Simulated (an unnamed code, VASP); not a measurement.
# LaC2: VASP beside the unnamed code

Aim: how closely do two programs agree when they are given the same cell, functional and k mesh?

Method: plane waves, with VASP 6.6.1 beside it; relaxation of cell and atoms at PBE, in the unnamed code.

## Step 1: The structure

It takes space group I4/mmm (No. 139, tetragonal). The conventional cell has a = 3.934 Å, b = 3.934 Å, c = 6.572 Å, α = 90.00°, β = 90.00°, γ = 90.00°. Nearest to La lie 10 C at 2.65 to 2.85 Å. Nearest to C lie 1 C at 1.27 Å and 5 La at 2.65 to 2.85 Å. Farther neighbours are not listed.

## Step 2: VASP: relaxation of cell and atoms, PBE

The relaxed volume is the usual yardstick between codes: its relative difference is about their pressure difference at one cell divided by the bulk modulus.

Lines of VASP's logs that name or quote its potential files are left out.

Input file INCAR:

```
SYSTEM = LaC2
PREC = Accurate
ENCUT = 520
EDIFF = 1E-06
NELM = 100
ISMEAR = 1
SIGMA = 0.1
LREAL = .FALSE.
ALGO = Normal
GGA = PE
NBANDS = 15
LORBIT = 11
LWAVE = .FALSE.
LCHARG = .FALSE.
KPAR = 2
IBRION = 2
NSW = 50
ISIF = 3
EDIFFG = -0.01
```

Input file POSCAR:

```
LaC2
1.0
   -1.9670000000      1.9670000000      3.2860000000
    1.9670000000     -1.9670000000      3.2860000000
    1.9670000000      1.9670000000     -3.2860000000
La C
1 2
Direct
    0.0000000000      0.0000000000      0.0000000000
    0.5970000000      0.5970000000      0.0000000000
    0.4030000000      0.4030000000      0.0000000000
```

Input file KPOINTS:

```
Automatic mesh
0
Gamma
10 10 10
0 0 0
```

The projector-augmented-wave data sets are La and C (PBE family, release 64).

Run with:

```
mpirun -np 2 vasp_std
```

Numbers of over 12 decimals in the logs are rounded to 6 here.

The program printed:

```text
[banner, memory and clock lines left out]
running    2 mpi-ranks, on    1 nodes
 distrk:  each k-point on    1 cores,    2 groups
 distr:  one band on    1 cores,    1 groups

 POSCAR found type information on POSCAR LaC
 POSCAR found :  2 types and       3 ions
 LDA part: xc-table for (Slater+PW92), standard interpolation
 POSCAR, INCAR and KPOINTS ok, starting setup
 FFT: planning ... GRIDC
 FFT: planning ... GRID_SOFT
 FFT: planning ... GRID
 WAVECAR not read
 entering main loop
       N       E                     dE             d eps       ncg     rms          rms(c)
DAV:   1     0.166438573548E+03    0.16644E+03   -0.71375E+03  3076   0.169E+03
DAV:   2    -0.109418280736E+01   -0.16753E+03   -0.16012E+03  4368   0.255E+02
DAV:   3    -0.254866951684E+02   -0.24393E+02   -0.23007E+02  5148   0.129E+02
DAV:   4    -0.265912241160E+02   -0.11045E+01   -0.11012E+01  4824   0.274E+01
DAV:   5    -0.266535590451E+02   -0.62335E-01   -0.62082E-01  4872   0.567E+00    0.854E+00
DAV:   6    -0.238611197862E+02    0.27924E+01   -0.10982E+01  4786   0.194E+01    0.389E+00
DAV:   7    -0.238164343710E+02    0.44685E-01   -0.12686E+00  4734   0.743E+00    0.212E+00
DAV:   8    -0.238157059623E+02    0.72841E-03   -0.24933E-01  5457   0.494E+00    0.523E-01
DAV:   9    -0.238098667525E+02    0.58392E-02   -0.49793E-02  5358   0.184E+00    0.156E-01
DAV:  10    -0.238098876581E+02   -0.20906E-04   -0.34645E-03  5076   0.509E-01    0.492E-02
DAV:  11    -0.238099468601E+02   -0.59202E-04   -0.20450E-04  4823   0.116E-01    0.295E-02
DAV:  12    -0.238099595783E+02   -0.12718E-04   -0.62786E-05  5366   0.830E-02    0.595E-03
DAV:  13    -0.238099597614E+02   -0.18313E-06   -0.77152E-06  4898   0.281E-02
   1 F= -.23809960E+02 E0= -.23809586E+02  d E =-.238100E+02
[...]
2 F= -.23317161E+02 E0= -.23317070E+02  d E =0.492798E+00
[...]
3 F= -.23825044E+02 E0= -.23824807E+02  d E =-.150845E-01
[...]
4 F= -.23825385E+02 E0= -.23825131E+02  d E =-.154256E-01
[...]
5 F= -.23825396E+02 E0= -.23825138E+02  d E =-.154362E-01
[...]
6 F= -.23826217E+02 E0= -.23825987E+02  d E =-.820827E-03
 trial-energy change:   -0.000821  1 .order   -0.000812   -0.001404   -0.000221
 step:   0.9685(harm=  0.9758)  dis= 0.00177  next Energy=   -23.826236 (dE=-0.841E-03)
 bond charge predicted
       N       E                     dE             d eps       ncg     rms          rms(c)
DAV:   1    -0.238263281564E+02   -0.11089E-03   -0.43127E-03  4890   0.110E+00    0.419E-02
DAV:   2    -0.238262628836E+02    0.65273E-04   -0.13372E-04  4763   0.127E-01    0.210E-02
DAV:   3    -0.238262408894E+02    0.21994E-04   -0.79675E-05  5295   0.971E-02    0.580E-03
DAV:   4    -0.238262404680E+02    0.42145E-06   -0.26387E-06  4130   0.149E-02
   7 F= -.23826240E+02 E0= -.23826012E+02  d E =-.844539E-03
 curvature:  -0.49 expect dE=-0.902E-05 dE for cont linesearch -0.717E-06
 trial: gam=-0.01437 g(F)=  0.136E-05 g(S)=  0.171E-04 ort = 0.501E-04 (trialstep = 0.852E+00)
 search vector abs. value=  0.173E-04
 reached required accuracy - stopping structural energy minimisation
```

Parts of OUTCAR (step 2):

```text
ion  position               nearest neighbor table
   1  0.000  0.000  0.000-   2 2.65   3 2.65   2 2.85   3 2.85   2 2.85   2 2.85   2 2.85   3 2.85
                             3 2.85   3 2.85
   2  0.597  0.597  0.000-   3 1.27   1 2.65   1 2.85   1 2.85   1 2.85   1 2.85
   3  0.403  0.403  0.000-   2 1.27   1 2.65   1 2.85   1 2.85   1 2.85   1 2.85

  LATTYP: Found a body centered tetragonal cell.
 ALAT       =     3.9340000000
 C/A-ratio  =     1.6705643111

 Subroutine GETGRP returns: Found 16 space group operations
 (whereof 16 operations were pure point group operations)

The static configuration has the point symmetry D_4h.

 Found    102 irreducible k-points:

   k-points           NKPTS =    102   k-points in BZ     NKDIM =    102   number of bands    NBANDS=     15

   dimension x,y,z NGX =    32 NGY =   32 NGZ =   32
   dimension x,y,z NGXF=    64 NGYF=   64 NGZF=   64

   ENCUT  =  520.0 eV  38.22 Ry    6.18 a.u.   8.01  8.01  8.01*2*pi/ulx,y,z

   NELECT =      19.0000    total number of electrons

 k-points in reciprocal lattice and weights: Automatic mesh
   0.00000000  0.00000000  0.00000000       0.001
   0.10000000 -0.00000000  0.00000000       0.008
   0.20000000 -0.00000000  0.00000000       0.008
   0.30000000  0.00000000  0.00000000       0.008
   0.40000000  0.00000000  0.00000000       0.008
   0.50000000 -0.00000000  0.00000000       0.004
   0.10000000  0.10000000  0.00000000       0.008
   0.20000000  0.10000000  0.00000000       0.016
   0.30000000  0.10000000  0.00000000       0.016
[...]
-0.40000000 -0.40000000  0.40000000       0.002
   0.50000000  0.50000000  0.50000000       0.001

 average (electrostatic) potential at core
       1 -96.6661       2 -47.2824       3 -47.2824

 E-fermi :   7.2992

 k-point     1 :       0.0000    0.0000    0.0000
  band No.  band energies     occupation
    ...
      7       2.5265      2.00000
      8       4.0973      2.00000
      9       4.0973      2.00000
     10       7.1982      2.05227
     11       7.1982      2.05227
     12       7.8971     -0.00000
     13       9.1910     -0.00000
     14       9.7901      0.00000
     15       9.8494      0.00000

 k-point     2 :       0.1000   -0.0000    0.0000
  band No.  band energies     occupation
    ...
      6       1.8675      2.00000
      7       2.9733      2.00000
      8       3.9324      2.00000
      9       3.9335      2.00000
     10       7.2322      1.89763
     11       7.3333      0.45839
     12       8.0365     -0.00000
     13       9.3077      0.00000
     14       9.7958      0.00000
     15       9.8307      0.00000

 k-point     3 :       0.2000   -0.0000    0.0000
  band No.  band energies     occupation
    ...
      5      -6.8160      2.00000
      6       1.3987      2.00000
      7       3.1934      2.00000
      8       3.5536      2.00000
      9       3.8756      2.00000
     10       7.3840     -0.00275
     11       7.7027     -0.00000
     12       8.4338     -0.00000
     13       9.5223      0.00000
     14       9.7625      0.00000
    ...

  Total        0.0169359      0.0169359      0.0220822      0.0000000      0.0000000      0.0000000
  in kB        0.5299615      0.5299615      0.6910020      0.0000000      0.0000000      0.0000000
  external PRESSURE =       0.5836417 kB  Pullay stress =       0.0000000 kB

  energy-cutoff  :      520.00
  volume of cell :       51.20
      direct lattice vectors                 reciprocal lattice vectors
    -1.973405824  1.973405824  3.286863502     0.000000000  0.253369071  0.152120707
     1.973405824 -1.973405824  3.286863502     0.253369071  0.000000000  0.152120707
     1.973405824  1.973405824 -3.286863502     0.253369071  0.253369071  0.000000000

 POSITION                                       TOTAL-FORCE (eV/Angst)
 -----------------------------------------------------------------------------------
      0.00000     -0.00000      0.00000         0.000000      0.000000      0.000000
      0.00000      0.00000      3.93548         0.000000      0.000000      0.003757
      0.00000      0.00000      2.63824        -0.000000     -0.000000     -0.003757
 -----------------------------------------------------------------------------------
    total drift:                               -0.000000      0.000000      0.000000

  FREE ENERGIE OF THE ION-ELECTRON SYSTEM (eV)
  ---------------------------------------------------
  free  energy   TOTEN  =       -23.8262404680 eV

  energy  without entropy=      -23.8255565045  energy(sigma->0) =      -23.82601248

 reached required accuracy - stopping structural energy minimisation

 total charge
# of ion       s       p       d       f       tot
--------------------------------------------------
    1        2.010   5.684   0.638   0.163   8.495
    2        0.922   1.569   0.000   0.000   2.491
    3        0.922   1.569   0.000   0.000   2.491
--------------------------------------------------
tot          3.854   8.822   0.638   0.163  13.476

[... 3 further parts left out ...]
```

The run keeps the 16 symmetry operations of its start, so it cannot find a distortion of lower symmetry.

## Step 3: unnamed code: relaxation of cell and atoms, PBE

The unnamed code runs on its default PAW (the set named soft_2) files.

The same cell, functional, mesh and smearing now go to the unnamed code, which takes its cutoff from its data sets.

Input file input.yaml:

```yaml
crystal:
  lattice:
    - [-1.967, 1.967, 3.286]
    - [1.967, -1.967, 3.286]
    - [1.967, 1.967, -3.286]
  atoms:
    - { symbol: La, position: [0.0, 0.0, 0.0] }
    - { symbol: C, position: [0.597, 0.597, 0.0] }
    - { symbol: C, position: [0.403, 0.403, 0.0] }
hamiltonian:
  xc: pbe
  pseudopotentials: { kind: paw }
kpoints:
  mp_grid: { grid: [10, 10, 10] }
scf:
  occupations: { method: methfessel_paxton, width: 0.1 }
relax:
  f_tol: 0.01
  max_steps: 60
  cell: { stress_tol: 0.05 }
output:
  forces: true
  stress: true
```

Run with:

```
dft run input.yaml --threads 4 --pin off --max-ram 9216MiB --backend cpu --events-out ev --progress --plain --runs-dir out
```

The program printed:

```text
Engine: dft, aarch64-unknown-linux-gnu
Pseudopotentials: kind: paw
Pseudopotential: La, paw, valence charge 11, recommended cutoff 420 eV (normal), La.paw
Pseudopotential: C, paw, valence charge 4, recommended cutoff 420 eV (normal), C.paw
Functional definition: PBE
  parameter kappa = 0.804
  parameter beta = 0.066725
  exchange = pbe_x(kappa = kappa, mu = beta*pi^2/3)
  correlation = pbe_c(beta = beta)
Crystal: 3 atoms, lattice volume = 50.855 Å³
Basis set: ecut = 420 eV, 1007 PW (Γ), exchange–correlation on 60×60×60 points (8 copies of the dense FFT grid, shifted against one another)
Bands: 14, of which v1, the nominal top of the filled ones, is band 10 counted from 1 (9 counted from 0)
Symmetry: 16 space group operations
Space group: I4/mmm (ITA 139), of the structure as read, at distance tolerance 3.7e-5 Å
k-points: 102 of 1000
Non-local potential: La, projectors of the file, l = 0: 3, l = 1: 2, l = 2: 2, l = 3: 3
Non-local potential: C, projectors of the file, l = 0: 2, l = 1: 2, l = 2: 1
PAW form: soft (Blöchl's): semilocal exchange-correlation on the pseudo side does not see the compensation charge
PAW one-centre angular grid: La, 590 points (default); XC on 64 Gauss nodes
PAW one-centre angular grid: C, 110 points (default); XC on 64 Gauss nodes
Initial density: superposition of atomic densities (neutral atoms: chi_scale 0, normalization atom), corrected by the library's trained network
Initial wavefunctions: pseudopotential atomic-orbital guess
Functional: x = pbe(κ = 0.804, μ = 0.219515), c = pbe(β = 0.066725)
SCF iter   1: F=—  HF=-6752.450690 eV  |F-HF|=—  |Δ(HF+E_count)|=         —  Δρ=2.65e-3  dr2=6.27e-3  ethr=1.77e-3  ⟨swp⟩=4.1  Hψ=6587  notcnv=0
preconditioner: auto → Kerker (q_TF=auto, 2.315 Å⁻¹)  [metal: Δε(μ)=0.012 eV  Ē_g=11.378 eV  σ=0.100 eV  W_gap=0.10  n_scr=14 (ndim 8)  ℏωp=21.5 eV  f_vac=0.000  D(μ)=1.56/eV (n_scr^D=14)]
SCF iter   2: F=—  HF=-6752.450887 eV  |F-HF|=—  |Δ(HF+E_count)|=   1.97e-4  S|Δr|=    0.00e0  Δρ=1.26e-3  dr2=1.19e-3  ethr=3.30e-5  ⟨swp⟩=2.6  Hψ=3431  notcnv=0  defer=25
SCF iter   3: F=—  HF=-6752.451555 eV  |F-HF|=—  |Δ(HF+E_count)|=   6.68e-4  S|Δr|=    0.00e0  Δρ=4.65e-4  dr2=1.23e-4  ethr=6.25e-6  ⟨swp⟩=2.0  Hψ=1912  notcnv=0  defer=25
SCF iter   4: F=—  HF=-6752.451588 eV  |F-HF|=—  |Δ(HF+E_count)|=   3.35e-5  S|Δr|=    0.00e0  Δρ=9.04e-5  dr2=4.79e-6  ethr=6.45e-7  ⟨swp⟩=2.4  Hψ=2267  notcnv=0  defer=25
SCF iter   5: F=—  HF=-6752.451588 eV  |F-HF|=—  |Δ(HF+E_count)|=   2.28e-7  S|Δr|=    0.00e0  Δρ=2.75e-5  dr2=4.97e-7  ethr=2.52e-8  ⟨swp⟩=2.3  Hψ=2112  notcnv=0  defer=25
SCF iter   6: F=-6752.451588 eV  HF=-6752.451588 eV  |F-HF|=1.25e-8  |Δ(HF+E_count)|=   2.35e-7  S|Δr|=    0.00e0  Δρ=6.55e-6  dr2=2.54e-8  ethr=5.26e-10  ⟨swp⟩=5.0  Hψ=5274  notcnv=0
SCF 1 converged in 6 iterations: F = -6752.451588 eV  dr2 = 2.54e-8
  greatest PAW one-centre occupation: 0.972 electrons in one spin orbital (limit 2), on the La atom at site 0 (counted from 0), in its partial waves of l = 0
relax step   1: F+E_penalty+E_count = -6752.45158839 eV  Δ(F+E_penalty+E_count) = +0.000e0 eV  max|allowed force component| = 1.259e0 eV/Å  Δτ_max = 0.0000 Å  P = +2.228 GPa  Ω = 50.855 Å³  (6 SCF iters, dr2 threshold 1.00e-7 eV, accepted)
[...]
relax step   2: F+E_penalty+E_count = -6752.45874772 eV  Δ(F+E_penalty+E_count) = -7.159e-3 eV  max|allowed force component| = 3.443e-1 eV/Å  Δτ_max = 0.0070 Å  P = -0.722 GPa  Ω = 52.081 Å³  energy of the carried Pulay correction = -1.508e-3 eV  (5 SCF iters, dr2 threshold 3.00e-7 eV, accepted)
[...]
relax step   3: F+E_penalty+E_count = -6752.46443600 eV  Δ(F+E_penalty+E_count) = -5.688e-3 eV  max|allowed force component| = 3.203e-2 eV/Å  Δτ_max = 0.0027 Å  P = +0.077 GPa  Ω = 51.315 Å³  energy of the carried Pulay correction = -5.694e-4 eV  (5 SCF iters, dr2 threshold 3.00e-7 eV, accepted)
[...]
relax step   4: F+E_penalty+E_count = -6752.46450125 eV  Δ(F+E_penalty+E_count) = -6.525e-5 eV  max|allowed force component| = 2.085e-3 eV/Å  Δτ_max = 0.0001 Å  P = +0.025 GPa  Ω = 51.303 Å³  energy of the carried Pulay correction = -5.553e-4 eV  (3 SCF iters, dr2 threshold 3.00e-7 eV, accepted)
[...]
relax step   5: F+E_penalty+E_count = -6752.46449282 eV  Δ(F+E_penalty+E_count) = +8.429e-6 eV  max|allowed force component| = 5.064e-5 eV/Å  Δτ_max = 0.0001 Å  P = +0.001 GPa  Ω = 51.312 Å³  energy of the carried Pulay correction = -5.655e-4 eV  (4 SCF iters, dr2 threshold 1.18e-8 eV, accepted)
[...]
relax step   6: F+E_penalty+E_count = -6752.46508125 eV  Δ(F+E_penalty+E_count) = -5.884e-4 eV  max|allowed force component| = 4.999e-4 eV/Å  Δτ_max = 0.0000 Å  P = +0.012 GPa  Ω = 51.312 Å³  stress off target by 2.37e-2 GPa  SCF on the basis re-selected at this cell (its energy is not comparable with the rows above)  (5 SCF iters)
basis re-selected at this cell: Δ(F+E_penalty+E_count) = -5.884e-4 eV, ΔP = +0.012 GPa vs the last step (what re-selecting the basis moved, of the pressure what is left beyond the Pulay correction that the steps carried, after the strain that the cell walked since its last selection, with what the two solves' SCF thresholds leave and, on support functions, any second-order correction that the steps lacked; it is no m [...]
SCF converged after 5 iterations
Stability not checked: this state was not tested for a lower state beside it, because cold or Methfessel-Paxton smearing, or corrected tetrahedra, fill the levels in a way that the test cannot read (fill_not_monotonic; see scf.lower_state_search)
Free energy (F): -6752.465081 eV
Harris-Foulkes:  -6752.465081 eV  (|F-HF|=9.09e-13)
Internal energy: -6752.464381 eV  (E = F + TS)
E sigma→0 (E₀):  -6752.464906 eV
Entropy (-TS):   -0.000700 eV (-0.233 meV/atom)
Fermi energy:    10.361468 eV
--- Per-component energies (eV) ---
  E_band       = -29.568366
  E_kinetic    = 364.929518
  E_local      = -515.085381  (includes V_loc(G=0)·N_el)
  E_nonlocal   = 151.735868
  E_hartree    = 155.093396
  E_xc         = -234.218382
  E_vxc        = -264.821189  (∫ρ·V_xc dr)
  E_paw        = -5614.541395  (= ΣΔE_a)
  E_vpaw       = -76.513978  (= ΣTr[D̂ρ^β])
  E_aug_tail   = 0.000013  (compensation charges beyond the density's cutoff)
  E_ewald      = -1060.378019
  E_smearing   = -0.000700  (= −TS)
  E_closure    = 0.000000  (closes the sum)
  Σ components = -6752.465081   (vs F -6752.465081, Δ=0.00e0)
--- Forces (eV/Å), atoms counted from 1 ---
  atom   1  La     0.00000000     0.00000000     0.00000000
  atom   2  C      0.00000000    -0.00000000    -0.00049989
  atom   3  C      0.00000000     0.00000000     0.00049989
  max |Σ_I F_I| component: 2.78e-17 eV/Å
--- Stress (GPa, compression-positive) ---
        0.023727       0.000000       0.000000
        0.000000       0.023727      -0.000000
        0.000000       0.000000      -0.010457
  P = ⅓ Tr σ = 0.0123 GPa (0.123 kbar)
--- Relaxed structure (5 steps of the walk, 5 accepted, 1 SCFs on fresh bases) ---
  F+E_penalty+E_count = -6752.46508125 eV   max|allowed force component| = 4.999e-4 eV/Å   (the final SCF, on the basis selected at the relaxed cell)
  cell:  # Å, volume = 51.3116 Å³
    - [-1.975080, 1.975080, 3.288408]
    - [1.975080, -1.975080, 3.288408]
    - [1.975080, 1.975080, -3.288408]
  atoms:
    - { symbol: La, position: [1.2991619154478616e-19, 1.2991619154478611e-19, 0] }
    - { symbol: C, position: [0.598448, 0.598448, 0] }
    - { symbol: C, position: [0.401552, 0.401552, 0] }
```

The job ended after 6.6 s (4 threads of Arm Neoverse V1, shared host; peak memory 0.41 GiB; 24 s of CPU time).

## Step 4: Differences

Known differences besides the PAW data sets themselves: both relaxations stop at a tolerance, which leaves soft axes loose, and VASP keeps its plane-wave basis; the cutoff is 420 eV in the unnamed code and 520 eV in VASP; VASP leaves aspherical gradient terms in its spheres out (LASPH is not set), the unnamed code keeps them; the unnamed code adds a Pulay correction to the stress that steers its cell, VASP none. Total energies have different zeros and are not compared.

Both answers:

```csv
quantity,unnamed code,VASP,difference
volume (Å³),51.31,51.20,+0.22 %
"edge a after relaxation, in the typed setting (Å)",4.315,4.312,+0.06 %
```

The walks stopped with 0.01 GPa left in the unnamed code and 0.06 GPa in VASP; each walk ends within a tolerance, so the volume difference is uncertain by about these residues over the bulk modulus, most in soft cells.

## Step 5: What came out

| Item | Value |
| --- | --- |
| difference in volume (relaxation of cell and atoms, PBE) | 0.22 % |

The difference in volume is 0.22 % (relaxation of cell and atoms, PBE), within the 1.2 % picked in this series as the mark of a large difference, as far as the stopping tolerances let one tell. Differences of this kind measure data sets and numerical settings, not the functional's error against experiment.

[Lines on the potential files, build, host, timing and source positions are cut from VASP's logs without a mark.]

[Logs are printed without paths, hosts, clocks, repeated set-up lines and the standing remarks that a program may print on its own settings, such as how far it seeks lower states.]

[Hosts, paths, dates, database ids (printed as entryN), source tags and the programs' standing remarks are cut or masked in the printed files.]
